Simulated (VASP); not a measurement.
# GaCuSe2: convergence with the k-mesh and smearing, part 4 of 4

A convergence test on GaCuSe2: the k-mesh and smearing. The series runs use PBEsol. The start is a cell from a database of measured crystal structures.

VASP 6.6.1; PBEsol; plane waves and PAW (Ga_d, Cu, Se).

Still holding for the runs below: Spin-orbit coupling is off here; it would split degenerate levels, and it lifts a valence top of Se p states by about 0.1 eV.

So far. Step 17 (Smearing: ISMEAR = 2, SIGMA = 0.1): Against the run before the energy at zero width stays within 0.01 meV an atom and the pressure within 0.01 GPa, after 15 cycles in 32 s. The entropy term T·S comes to 0.00 meV an atom in size.

## 18. Smearing: ISMEAR = 2, SIGMA = 0.2

File INCAR:

```
SYSTEM = GaCuSe2
PREC = Accurate
ENCUT = 400
EDIFF = 1E-06
NELM = 100
ISMEAR = 2
SIGMA = 0.2
LREAL = .FALSE.
ALGO = Normal
GGA = PS
NBANDS = 44
LASPH = .TRUE.
LORBIT = 11
LWAVE = .FALSE.
LCHARG = .FALSE.
KPAR = 8
ISIF = 2
```

File POSCAR:

```
GaCuSe2
1.0
   -2.8095500000      2.8095500000      5.5130000000
    2.8095500000     -2.8095500000      5.5130000000
    2.8095500000      2.8095500000     -5.5130000000
Ga Cu Se
2 2 4
Direct
    0.5000000000      0.5000000000      0.0000000000
    0.2500000000      0.7500000000      0.5000000000
    0.0000000000      0.0000000000      0.0000000000
    0.7500000000      0.2500000000      0.5000000000
    0.3750000000      0.3756200000      0.5006200000
    0.6243800000      0.1250000000      0.9993800000
    0.8750000000      0.8743800000      0.4993800000
    0.1256200000      0.6250000000      0.0006200000
```

File KPOINTS:

```
Automatic mesh
0
Gamma
6 6 6
0 0 0
```

The projector-augmented-wave data sets are Ga_d, Cu and Se (PBE family, release 64).

Run with:

```console
> mpirun -np 8 vasp_std
```

What it wrote:

```text
[... set-up lines as in an earlier step ...]
 entering main loop
       N       E                     dE             d eps       ncg     rms          rms(c)
DAV:   1     0.653150363005E+03    0.65315E+03   -0.26969E+04  2696   0.185E+03
DAV:   2     0.792598319448E+02   -0.57389E+03   -0.55611E+03  2704   0.496E+02
DAV:   3    -0.280529922995E+02   -0.10731E+03   -0.10397E+03  3288   0.192E+02
DAV:   4    -0.359717349212E+02   -0.79187E+01   -0.78262E+01  3688   0.519E+01
[...]
DAV:  13    -0.343603351137E+02   -0.15646E-04   -0.10410E-04  3876   0.105E-01    0.170E-02
DAV:  14    -0.343603330677E+02    0.20460E-05   -0.60053E-05  3368   0.147E-01    0.666E-03
DAV:  15    -0.343603325046E+02    0.56312E-06   -0.94420E-06  2980   0.554E-02
   1 F= -.34360333E+02 E0= -.34360410E+02  d E =0.308213E-03
```

Run time: 31 s. Hardware: 8 MPI ranks of Intel Xeon 6975P-C (Granite Rapids), shared host; peak memory 3.2 GiB; 3.2 min of CPU time.

OUTCAR, selected parts (step 18):

```text
  Total       -0.8952639     -0.8952639     -0.6482382      0.0000000     -0.0000000      0.0000000
  in kB       -8.2402457     -8.2402457     -5.9665554      0.0000000     -0.0000000      0.0000000
  external PRESSURE =      -7.4823489 kB  Pullay stress =       0.0000000 kB

 POSITION                                       TOTAL-FORCE (eV/Angst)
 -----------------------------------------------------------------------------------
      0.00000      0.00000      5.51300         0.000000     -0.000000      0.000000
      2.80955     -0.00000      2.75650         0.000000     -0.000000      0.000000
      0.00000      0.00000      0.00000         0.000000      0.000000     -0.000000
     -0.00000      2.80955      2.75650         0.000000     -0.000000     -0.000000
      1.40826      1.40478      1.37825        -0.411626      0.000000      0.000000
      1.40477      4.21084     -1.37825         0.000000      0.411626      0.000000
      1.40129      1.40477      6.89125         0.411626     -0.000000      0.000000
      1.40478     -1.40129      4.13475         0.000000     -0.411626      0.000000
 -----------------------------------------------------------------------------------
    total drift:                               -0.000006     -0.000006     -0.000008

  FREE ENERGIE OF THE ION-ELECTRON SYSTEM (eV)
  ---------------------------------------------------
  free  energy   TOTEN  =       -34.3603325046 eV

  energy  without entropy=      -34.3606407174  energy(sigma->0) =      -34.36040956

[... 2 parts as in an earlier step ...]

[... 1 further part left out ...]
[key lines of the parts left out:]
E-fermi :   3.9007
```

Against the run before the energy at zero width stays within 0.01 meV an atom and the pressure within 0.01 GPa, after 15 cycles in 31 s. The entropy term T·S comes to 0.04 meV an atom in size.

## 19. Smearing: ISMEAR = 2, SIGMA = 0.5

INCAR: that of step 18 with these lines changed.

```diff
@@ -6,3 +6,3 @@
 ISMEAR = 2
-SIGMA = 0.2
+SIGMA = 0.5
 LREAL = .FALSE.
```

POSCAR is that of step 18.

KPOINTS is that of step 18.

Run with:

```console
> mpirun -np 8 vasp_std
```

What it wrote:

```text
[... set-up lines as in an earlier step ...]
 entering main loop
       N       E                     dE             d eps       ncg     rms          rms(c)
DAV:   1     0.653151839874E+03    0.65315E+03   -0.26969E+04  2696   0.185E+03
DAV:   2     0.792542980677E+02   -0.57390E+03   -0.55616E+03  2704   0.496E+02
DAV:   3    -0.280359085987E+02   -0.10729E+03   -0.10403E+03  3288   0.192E+02
DAV:   4    -0.359460849936E+02   -0.79102E+01   -0.78152E+01  3688   0.519E+01
[...]
DAV:  13    -0.343491707746E+02   -0.15965E-04   -0.10649E-04  3860   0.105E-01    0.171E-02
DAV:  14    -0.343491688490E+02    0.19256E-05   -0.61850E-05  3296   0.148E-01    0.721E-03
DAV:  15    -0.343491680996E+02    0.74944E-06   -0.97319E-06  2880   0.566E-02
   1 F= -.34349168E+02 E0= -.34358396E+02  d E =0.369097E-01
```

Run time: 30 s. Hardware: 8 MPI ranks; peak memory 3.2 GiB; 3.1 min of CPU time.

Parts of OUTCAR (step 19):

```text
  Total       -0.9481788     -0.9481788     -0.7153892      0.0000000      0.0000000      0.0000000
  in kB       -8.7272881     -8.7272881     -6.5846306      0.0000000      0.0000000      0.0000000
  external PRESSURE =      -8.0130689 kB  Pullay stress =       0.0000000 kB

 POSITION                                       TOTAL-FORCE (eV/Angst)
 -----------------------------------------------------------------------------------
      0.00000      0.00000      5.51300         0.000000     -0.000000     -0.000000
      2.80955     -0.00000      2.75650         0.000000     -0.000000      0.000000
      0.00000      0.00000      0.00000         0.000000     -0.000000      0.000000
     -0.00000      2.80955      2.75650         0.000000     -0.000000      0.000000
      1.40826      1.40478      1.37825        -0.427241     -0.000000     -0.000000
      1.40477      4.21084     -1.37825         0.000000      0.427241      0.000000
      1.40129      1.40477      6.89125         0.427241      0.000000      0.000000
      1.40478     -1.40129      4.13475         0.000000     -0.427241     -0.000000
 -----------------------------------------------------------------------------------
    total drift:                               -0.000006     -0.000006     -0.000008

  FREE ENERGIE OF THE ION-ELECTRON SYSTEM (eV)
  ---------------------------------------------------
  free  energy   TOTEN  =       -34.3491680996 eV

  energy  without entropy=      -34.3860778009  energy(sigma->0) =      -34.35839552

[... 2 parts as in an earlier step ...]

[... 1 further part left out ...]
[key lines of the parts left out:]
E-fermi :   3.8104
```

Against the run before the energy at zero width moves by +0.25 meV an atom and the pressure by -0.05 GPa, after 15 cycles in 30 s. The entropy term T·S comes to 4.61 meV an atom in size.

## 20. Smearing: ISMEAR = -5

INCAR: that of step 19 with these lines changed.

```diff
@@ -5,4 +5,4 @@
 NELM = 100
-ISMEAR = 2
-SIGMA = 0.5
+ISMEAR = -5
+SIGMA = 0.05
 LREAL = .FALSE.
```

POSCAR is that of step 19.

KPOINTS is that of step 19.

Run with:

```console
> mpirun -np 8 vasp_std
```

What it wrote:

```text
[... set-up lines as in an earlier step ...]
 entering main loop
       N       E                     dE             d eps       ncg     rms          rms(c)
DAV:   1     0.653184303862E+03    0.65318E+03   -0.26969E+04  2696   0.185E+03
DAV:   2     0.792498997505E+02   -0.57393E+03   -0.55676E+03  2704   0.496E+02
DAV:   3    -0.280542913541E+02   -0.10730E+03   -0.10446E+03  3288   0.192E+02
DAV:   4    -0.359718767383E+02   -0.79176E+01   -0.78244E+01  3688   0.519E+01
DAV:   5    -0.362144188822E+02   -0.24254E+00   -0.24184E+00  3720   0.987E+00    0.127E+01
DAV:   6    -0.365211734533E+02   -0.30675E+00   -0.39349E+01  3700   0.948E+01    0.966E+00
[... 4 cycles as in an earlier step ...]
DAV:  11    -0.343604292140E+02   -0.67646E-04   -0.12288E-02  3872   0.174E+00    0.967E-02
DAV:  12    -0.343604368346E+02   -0.76206E-05   -0.15015E-03  3916   0.565E-01    0.107E-02
DAV:  13    -0.343604520790E+02   -0.15244E-04   -0.10535E-04  3892   0.109E-01    0.164E-02
DAV:  14    -0.343604503987E+02    0.16803E-05   -0.56023E-05  3400   0.141E-01    0.629E-03
[... 1 cycle as in an earlier step ...]
   1 F= -.34360450E+02 E0= -.34360450E+02  d E =0.000000E+00
```

Wall time 30 s (8 MPI ranks); peak memory 3.2 GiB.

Parts of OUTCAR (step 20):

```text
  Total       -0.8961934     -0.8961934     -0.6432617      0.0000000      0.0000000      0.0000000
  in kB       -8.2488010     -8.2488010     -5.9207504      0.0000000      0.0000000      0.0000000
  external PRESSURE =      -7.4727841 kB  Pullay stress =       0.0000000 kB

 POSITION                                       TOTAL-FORCE (eV/Angst)
 -----------------------------------------------------------------------------------
      0.00000      0.00000      5.51300         0.000000      0.000000      0.000000
      2.80955     -0.00000      2.75650         0.000000     -0.000000      0.000000
      0.00000      0.00000      0.00000         0.000000     -0.000000      0.000000
     -0.00000      2.80955      2.75650         0.000000      0.000000      0.000000
      1.40826      1.40478      1.37825        -0.411993      0.000000      0.000000
      1.40477      4.21084     -1.37825         0.000000      0.411993     -0.000000
      1.40129      1.40477      6.89125         0.411993      0.000000     -0.000000
      1.40478     -1.40129      4.13475         0.000000     -0.411993      0.000000
 -----------------------------------------------------------------------------------
    total drift:                               -0.000006     -0.000006     -0.000008

[... 4 parts as in an earlier step ...]

[... 1 further part left out ...]
[key lines of the parts left out:]
E-fermi :   3.8924
```

Against the first of the series the energy at zero width stays within 0.01 meV an atom and the pressure within 0.01 GPa, after 15 cycles in 30 s.

## 21. The smearing series as a table

This step: convergence of PBEsol results with the smearing; plane waves and PAW (VASP 6.6.1).

No new run; the numbers come from the runs before.

Differences are taken from the run with ISMEAR = -1, SIGMA = 0.01. Results of the series, by row:

```tsv
setting	status	energy less the reference (meV/atom)	pressure (GPa)	largest force difference (meV/Å)	gap (eV)	SCF cycles	wall time (s)
ISMEAR = -1, SIGMA = 0.01	converged	0	-0.7473	0	0.1803	15	32
ISMEAR = -1, SIGMA = 0.05	converged	0.01774	-0.7563	0.963	0.1811	16	36
ISMEAR = -1, SIGMA = 0.1	converged	0.05661	-0.721	2.623	0.1826	16	32
ISMEAR = -1, SIGMA = 0.2	converged	1.381	-0.6949	10.83	0.1886	15	29
ISMEAR = -1, SIGMA = 0.5	converged	39.04	0.8048	146.6	0.3208	15	32
ISMEAR = 2, SIGMA = 0.01	converged	-1.13e-5	-0.7473	0.001	0.1803	15	32
ISMEAR = 2, SIGMA = 0.05	converged	0.001225	-0.7472	0	0.1803	15	32
ISMEAR = 2, SIGMA = 0.1	converged	0.00249	-0.7477	0.111	0.1802	15	32
ISMEAR = 2, SIGMA = 0.2	converged	0.005032	-0.7482	0.368	0.1807	15	31
ISMEAR = 2, SIGMA = 0.5	converged	0.2568	-0.8013	15.25	0.1788	15	30
ISMEAR = -5	converged	-1.13e-5	-0.7473	0.001	0.1803	15	30
```

## 22. Results

* k-mesh from which the energy stays within 10 meV/atom of the reference: 3 3 3
* k-mesh from which the energy stays within 1 meV/atom of the reference: 5 5 5
* k-mesh from which the pressure stays within 0.2 GPa of the reference: 2 2 2
* spread of the pressure over the k-mesh: 0.176 GPa
* spread of the energy over the k-mesh: 34.4 meV/atom
* spread of the pressure over the smearing: 1.61 GPa
* spread of the energy over the smearing: 39.0 meV/atom

In words: From 5 5 5 on, the energy stays within 1 meV an atom of the reference, at 26 % of its time. The pressure holds within 0.2 GPa from 2 2 2 on. The usual rule keeps the entropy term T·S under 1 meV an atom, which holds up to a width of 0.1 eV for Fermi-Dirac and 0.2 eV for second-order Methfessel-Paxton. Farthest in energy from the narrowest smearing lies ISMEAR = -1, SIGMA = 0.5 (+39.0 meV an atom, +1.55 GPa, 146.6 meV/Å in forces). Methfessel-Paxton smearing is made for metals and can give negative occupations at band edges. Differences are taken from the run with 10 10 10, which is itself not the exact limit. The run at 2 2 2 is over 30 meV an atom or 2 GPa off and describes the material poorly.

[Lines on the potential files, build, host, timing and source positions are cut from VASP's logs without a mark.]

[Logs are printed without paths, hosts, clocks, repeated set-up lines and the standing remarks that a program may print on its own settings, such as how far it seeks lower states.]

[Hosts, paths, dates, database ids (printed as entryN), source tags and the programs' standing remarks are cut or masked in the printed files.]

[A measured line is paired with the nearest computed mode of its activity, which favours agreement.]

[In band tables of VASP the shares of atoms and orbitals are scaled to a sum of 1 inside the atoms' spheres.]
